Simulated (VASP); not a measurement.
# ZnNi (Cm) in VASP: further runs

The runs below take ZnNi through single point, with PBEsol.

Program: VASP 6.6.1. These are calculated values, not measurements. Logs are shortened: lines on timing, memory, paths and dates and some standing lists are left out, and cuts for length are marked.

**1. The cell of the first run**

It takes space group Cm (No. 8, monoclinic). The conventional cell has a = 3.895 Å, b = 3.895 Å, c = 3.214 Å, α = 90.00°, β = 90.00°, γ = 90.00°. Zn (site symmetry m) has 8 Ni at 2.22 to 2.82 Å and 4 Zn at 2.75 Å within 2.9 Å. Within 2.9 Å of Ni (site symmetry m) lie 8 Zn at 2.22 to 2.82 Å and 4 Ni at 2.75 Å.

**2. Single point, PBEsol**

The input, INCAR:

```
SYSTEM = ZnNi
PREC = Accurate ; ENCUT = 600
EDIFF = 1E-6 ; ISMEAR = 0
SIGMA = 0.15 ; LREAL = .False.
LASPH = .True. ; NELM = 120
ALGO = Normal ; ISIF = 2
LWAVE = .False. ; LCHARG = .False.
GGA = PS ; NBANDS = 18
GGA_COMPAT = .False.
```

The input, KPOINTS:

```
Automatic mesh
0
Gamma
  18 18 14
  0 0 0
```

The input, POSCAR:

```
ZnNi
1.0
    2.7541809127      0.0000000000      0.0000000000
    0.0000000000      2.7541809127      0.0000000000
    0.0000000000      0.0000000000      3.2140000000
Zn Ni
1 1
Direct
    0.5000000000      0.5000000000      0.5000000000
    0.0594078962      0.0594078962      0.0594078962
```

Potentials or basis: VASP PAW PBE potentials, release 64 (Zn, Ni).

On the command line:

```console
$ cat potpaw_PBE.64/Zn/POTCAR potpaw_PBE.64/Ni/POTCAR > POTCAR
$ mpirun -np 1 vasp_std > vasp.out
```

OUTCAR:

```text
SYSTEM = ZnNi
   PREC = Accurate
   ENCUT = 600
   EDIFF = 1E-6
   ISMEAR = 0
   LREAL = .False.
   LASPH = .True.
   NELM = 120
   ISIF = 2
   GGA = PS

 ion  position               nearest neighbor table
   1  0.500  0.500  0.500-   2 2.22   2 2.42   2 2.42   2 2.49   2 2.60   2 2.66   2 2.66   2 2.82

   2  0.059  0.059  0.059-   1 2.22   1 2.42   1 2.42   1 2.49   1 2.60   1 2.66   1 2.66   1 2.82

  LATTYP: Found a simple tetragonal cell.
 ALAT       =     2.7541809127
 C/A-ratio  =     1.1669531167

  Lattice vectors:

 A1 = (   2.7541809127,   0.0000000000,   0.0000000000)
 A2 = (   0.0000000000,   2.7541809127,   0.0000000000)
 A3 = (   0.0000000000,   0.0000000000,   3.2140000000)

Analysis of symmetry for initial positions (statically):
=====================================================================
 Subroutine PRICEL returns:
 Original cell was already a primitive cell.

 Routine SETGRP: Setting up the symmetry group for a
 simple tetragonal supercell.

 Subroutine GETGRP returns: Found  2 space group operations
 (whereof  2 operations were pure point group operations)
 out of a pool of 16 trial point group operations.

The static configuration has the point symmetry C_1h.

Analysis of symmetry for dynamics (positions and initial velocities):
=====================================================================
 Subroutine PRICEL returns:
 Original cell was already a primitive cell.

 Routine SETGRP: Setting up the symmetry group for a
 simple tetragonal supercell.

 Subroutine GETGRP returns: Found  2 space group operations
 (whereof  2 operations were pure point group operations)
 out of a pool of 16 trial point group operations.

The dynamic configuration has the point symmetry C_1h.

 Subroutine INISYM returns: Found  2 space group operations
 (whereof  2 operations are pure point group operations),
 and found     1 'primitive' translations

----------------------------------------------------------------------------------------

                                     Primitive cell

  volume of cell :      24.3798

  direct lattice vectors                    reciprocal lattice vectors
     2.754180913  0.000000000  0.000000000     0.363084355  0.000000000  0.000000000
     0.000000000  2.754180913  0.000000000     0.000000000  0.363084355  0.000000000
     0.000000000  0.000000000  3.214000000     0.000000000  0.000000000  0.311138768

  length of vectors
     2.754180913  2.754180913  3.214000000     0.363084355  0.363084355  0.311138768

  position of ions in fractional coordinates (direct lattice)
     0.500000000  0.500000000  0.500000000
     0.059407896  0.059407896  0.059407896

  ion indices of the primitive-cell ions
   primitive index   ion index
                 1           1
                 2           2

----------------------------------------------------------------------------------------

 KPOINTS: Automatic mesh

Automatic generation of k-mesh.
 Grid dimensions read from file:
 generate k-points for:   18   18   14

 Generating k-lattice:

  Cartesian coordinates                     Fractional coordinates (reciprocal lattice)
     0.020171353  0.000000000  0.000000000     0.055555556  0.000000000  0.000000000
     0.000000000  0.020171353  0.000000000     0.000000000  0.055555556  0.000000000
     0.000000000  0.000000000  0.022224198     0.000000000  0.000000000  0.071428571

  Length of vectors
     0.020171353  0.020171353  0.022224198

  Shift w.r.t. Gamma in fractional coordinates (k-lattice)
     0.000000000  0.000000000  0.000000000

 Subroutine IBZKPT returns following result:
 ===========================================

 Found   1208 irreducible k-points:

 Following reciprocal coordinates:
            Coordinates               Weight
  0.000000  0.000000  0.000000      1.000000
  0.055556  0.000000  0.000000      4.000000
  0.111111  0.000000  0.000000      4.000000
  0.166667  0.000000  0.000000      4.000000
  0.222222  0.000000  0.000000      4.000000
  0.277778  0.000000  0.000000      4.000000
[... 16 lines left out ...]
  0.388889  0.055556  0.000000      4.000000
 -0.055556  0.388889  0.000000      4.000000
 [... further k-points ...]
   k-points           NKPTS =   1208   k-points in BZ     NKDIM =   1208   number of bands    NBANDS=     18
   number of dos      NEDOS =    301   number of ions     NIONS =      2
   total plane-waves  NPLWV =  16128
   dimension x,y,z NGX =    24 NGY =   24 NGZ =   28
   dimension x,y,z NGXF=    48 NGYF=   48 NGZF=   56
   ions per type =               1   1
   NGX,Y,Z   is equivalent  to a cutoff of  14.49, 14.49, 14.48 a.u.
   NGXF,Y,Z  is equivalent  to a cutoff of  28.97, 28.97, 28.97 a.u.
 SYSTEM =  ZnNi
   PREC   = accura    normal or accurate (medium, high low for compatibility)
   ISTART =      0    job   : 0-new  1-cont  2-samecut
   ICHARG =      2    charge: 1-file 2-atom 10-const
   ISPIN  =      1    spin polarized calculation?
   LNONCOLLINEAR =      F non collinear calculations
   LSORBIT =      F    spin-orbit coupling
   LASPH  =      T    aspherical Exc in radial PAW
   ENCUT  =  600.0 eV  44.10 Ry    6.64 a.u.   5.50  5.50  6.42*2*pi/ulx,y,z
   NELM   =    120;   NELMIN=  2; NELMDL= -5     # of ELM steps
   EDIFF  = 0.1E-05   stopping-criterion for ELM
   LREAL  =      F    real-space projection
   EDIFFG = 0.1E-04   stopping-criterion for IOM
   NSW    =      0    number of steps for IOM
   IBRION =     -1    ionic relax: 0-MD 1-quasi-New 2-CG
   NFREE  =      0    steps in history (QN), initial steepest desc. (CG)
   ISIF   =      2    stress and relaxation
   ISYM   =      2    0-nonsym 1-usesym 2-fastsym
   POTIM  = 0.5000    time-step for ionic-motion
   TEBEG  =    0.0;   TEEND  =   0.0 temperature during run
   PSTRESS=    0.0 pullay stress
   NELECT =      22.0000    total number of electrons
   NUPDOWN=      -1.0000    fix difference up-down
   EMIN   =  10.00;   EMAX   =-10.00  energy-range for DOS
   EFERMI =   0.00;   METHOD = LEGACY
   ISMEAR =     0;   SIGMA  =   0.15  broadening in eV -4-tet -1-fermi 0-gaus
   EFERMI_NEDOS =   21; number of points for ismear=-14 and -15
   IALGO  =     38    algorithm
   IMIX   =      4    mixing-type and parameters
     AMIX     =   0.40;   BMIX     =  1.00
     AMIX_MAG =   1.60;   BMIX_MAG =  1.00
  volume/ion in A,a.u.               =      12.19        82.26
  Fermi-wavevector in a.u.,A,eV,Ry     =   1.581996  2.989539 34.051467  2.502712
  Thomas-Fermi vector in A             =   2.681987
   LORBIT       =      0    0 simple, 1 ext, 2 COOP (PROOUT), +10 PAW based schemes
   GGA     = PS    functional components
   LHFCALC =     F    Hartree Fock is set to
   AEXX    =    0.0000 exact exchange contribution
   IVDW    =     0    specifies the selected vdW correction
   LEPSILON=     F    determine dielectric tensor
   LRPA    =     F    only Hartree local field effects (RPA)
 non-spin polarized calculation
 Gauss-broadening in eV      SIGMA  =   0.15
  energy-cutoff  :      600.00
  volume of cell :       24.38
 maximum number of plane-waves:       833
 NGX is ok and might be reduce to    24
   NGX = 11   NGY = 11   NGZ = 13

 number of electron      21.9999993 magnetization

 Free energy of the ion-electron system (eV)
  ---------------------------------------------------
  ext. energy  EPLUGINS =         0.00000000
  ---------------------------------------------------
  free energy    TOTEN  =        -7.96363866 eV

  energy without entropy =       -7.95711225  energy(sigma->0) =       -7.96037546

 E-fermi :   5.7836     XC(G=0): -12.8017

 val. band max:        5.7830405036   @ k =   0.2222  -0.4444   0.3571
 cond. band min:       5.7845803188   @ k =  -0.2222   0.0000   0.3571
 fundamental gap:      0.0015398152
 Fermi energy:         5.7836386658

 k-point     1 :       0.0000    0.0000    0.0000
  band No.  band energies     occupation
      1      -4.2096      2.00000
      2      -1.8343      2.00000
      3      -1.7455      2.00000
      4      -1.0585      2.00000
      5      -0.9826      2.00000
      6      -0.8455      2.00000
[... 10 lines left out ...]
     17      21.4060      0.00000
     18      28.7401      0.00000

 k-point     2 :       0.0556    0.0000    0.0000
  band No.  band energies     occupation
      1      -4.1450      2.00000
      2      -1.8214      2.00000
      3      -1.7341      2.00000
      4      -1.0633      2.00000
      5      -0.9868      2.00000
      6      -0.8544      2.00000
[... 10 lines left out ...]
     17      21.8744      0.00000
     18      28.3983      0.00000

 k-point     3 :       0.1111    0.0000    0.0000
  band No.  band energies     occupation
      1      -3.9527      2.00000
      2      -1.7870      2.00000
      3      -1.6975      2.00000
      4      -1.0824      2.00000
      5      -0.9942      2.00000
      6      -0.8793      2.00000
[... 10 lines left out ...]
     17      23.3338      0.00000
     18      27.2189      0.00000

 k-point     4 :       0.1667    0.0000    0.0000
  band No.  band energies     occupation
      1      -3.6384      2.00000
      2      -1.7408      2.00000
      3      -1.6300      2.00000
      4      -1.1206      2.00000
      5      -0.9983      2.00000
      6      -0.9148      2.00000
[... 375 lines left out ...]
      4      -1.1950      2.00000
      5      -0.9944      2.00000
      6      -0.9442      2.00000
[... 10 lines left out ...]
     17      21.8788      0.00000
     18      22.8296      0.00000

 k-point    23 :       0.3889    0.0556    0.0000
  band No.  band energies     occupation
      1      -1.8683      2.00000
      2      -1.5009      2.00000
      3      -1.3418      2.00000
      4      -1.1719      2.00000
      5      -0.9632      2.00000
      6      -0.5328      2.00000
[... 10 lines left out ...]
     17      20.8834      0.00000
     18      21.9844      0.00000

 k-point    24 :      -0.0556    0.3889    0.0000
  band No.  band energies     occupation
      1      -1.8723      2.00000
      2      -1.5020      2.00000
      3      -1.3427      2.00000
      4      -1.1772      2.00000
      5      -0.9628      2.00000
      6      -0.5285      2.00000
[... 10 lines left out ...]
     17      20.9353      0.00000
     18      22.6902      0.00000

 [... further k-points ...]
[... 5 lines left out ...]
  --------------------------------------------------------------------------------------
  -------------------------------------------------------------------------------------
  Total       -0.4490613     -0.4490613     -0.0530062      0.4424002      0.7584784      0.7584784
  in kB      -29.5111032    -29.5111032     -3.4834249     29.0733491     49.8451590     49.8451600
  external PRESSURE =     -20.8352105 kB  Pullay stress =       0.0000000 kB

 VOLUME and BASIS-vectors are now :
 -----------------------------------------------------------------------------
  energy-cutoff  :      600.00
  volume of cell :       24.38
      direct lattice vectors                 reciprocal lattice vectors
     2.754180913  0.000000000  0.000000000     0.363084355  0.000000000  0.000000000
     0.000000000  2.754180913  0.000000000     0.000000000  0.363084355  0.000000000
     0.000000000  0.000000000  3.214000000     0.000000000  0.000000000  0.311138768

 POSITION                                       TOTAL-FORCE (eV/Angst)
 -----------------------------------------------------------------------------------
      1.37709      1.37709      1.60700         1.005285      1.005285      1.472548
      0.16362      0.16362      0.19094        -1.005285     -1.005285     -1.472548
 -----------------------------------------------------------------------------------
    total drift:                               -0.000271     -0.000271     -0.000686

  FREE ENERGIE OF THE ION-ELECTRON SYSTEM (eV)
  ---------------------------------------------------
  free  energy   TOTEN  =        -7.9636386622 eV

  energy  without entropy=       -7.9571122540  energy(sigma->0) =       -7.96037546
```

Wall time 10 min (1 thread of Intel Xeon 8259CL, shared host); peak memory 0.73 GiB.

What came out:

- Free energy: -7.9636 eV
- Pressure: -2.1 GPa
- Largest force: 2.047 eV/Å
- Band gap on the k mesh: zero (band 11 reaches 9.88 eV, above the bottom of band 12 at 5.01 eV)

Forces in eV/Å, atoms in the order of the input:
```
Zn   1.005  1.005  1.473
Ni  -1.005 -1.005 -1.473
```

Stress tensor (GPa, compression positive):
```
-2.95  2.91  4.98
 2.91 -2.95  4.98
 4.98  4.98 -0.35
```

Caveat: the cell differs from its parent crystal (all Ni atoms moved -0.300 Å, as atom 2 towards its neighbour atom 1 (Zn) at 2.525 Å); the PAW data sets were made with another functional, which shifts forces and pressure a little.

(Continued in part 2 of 2.)
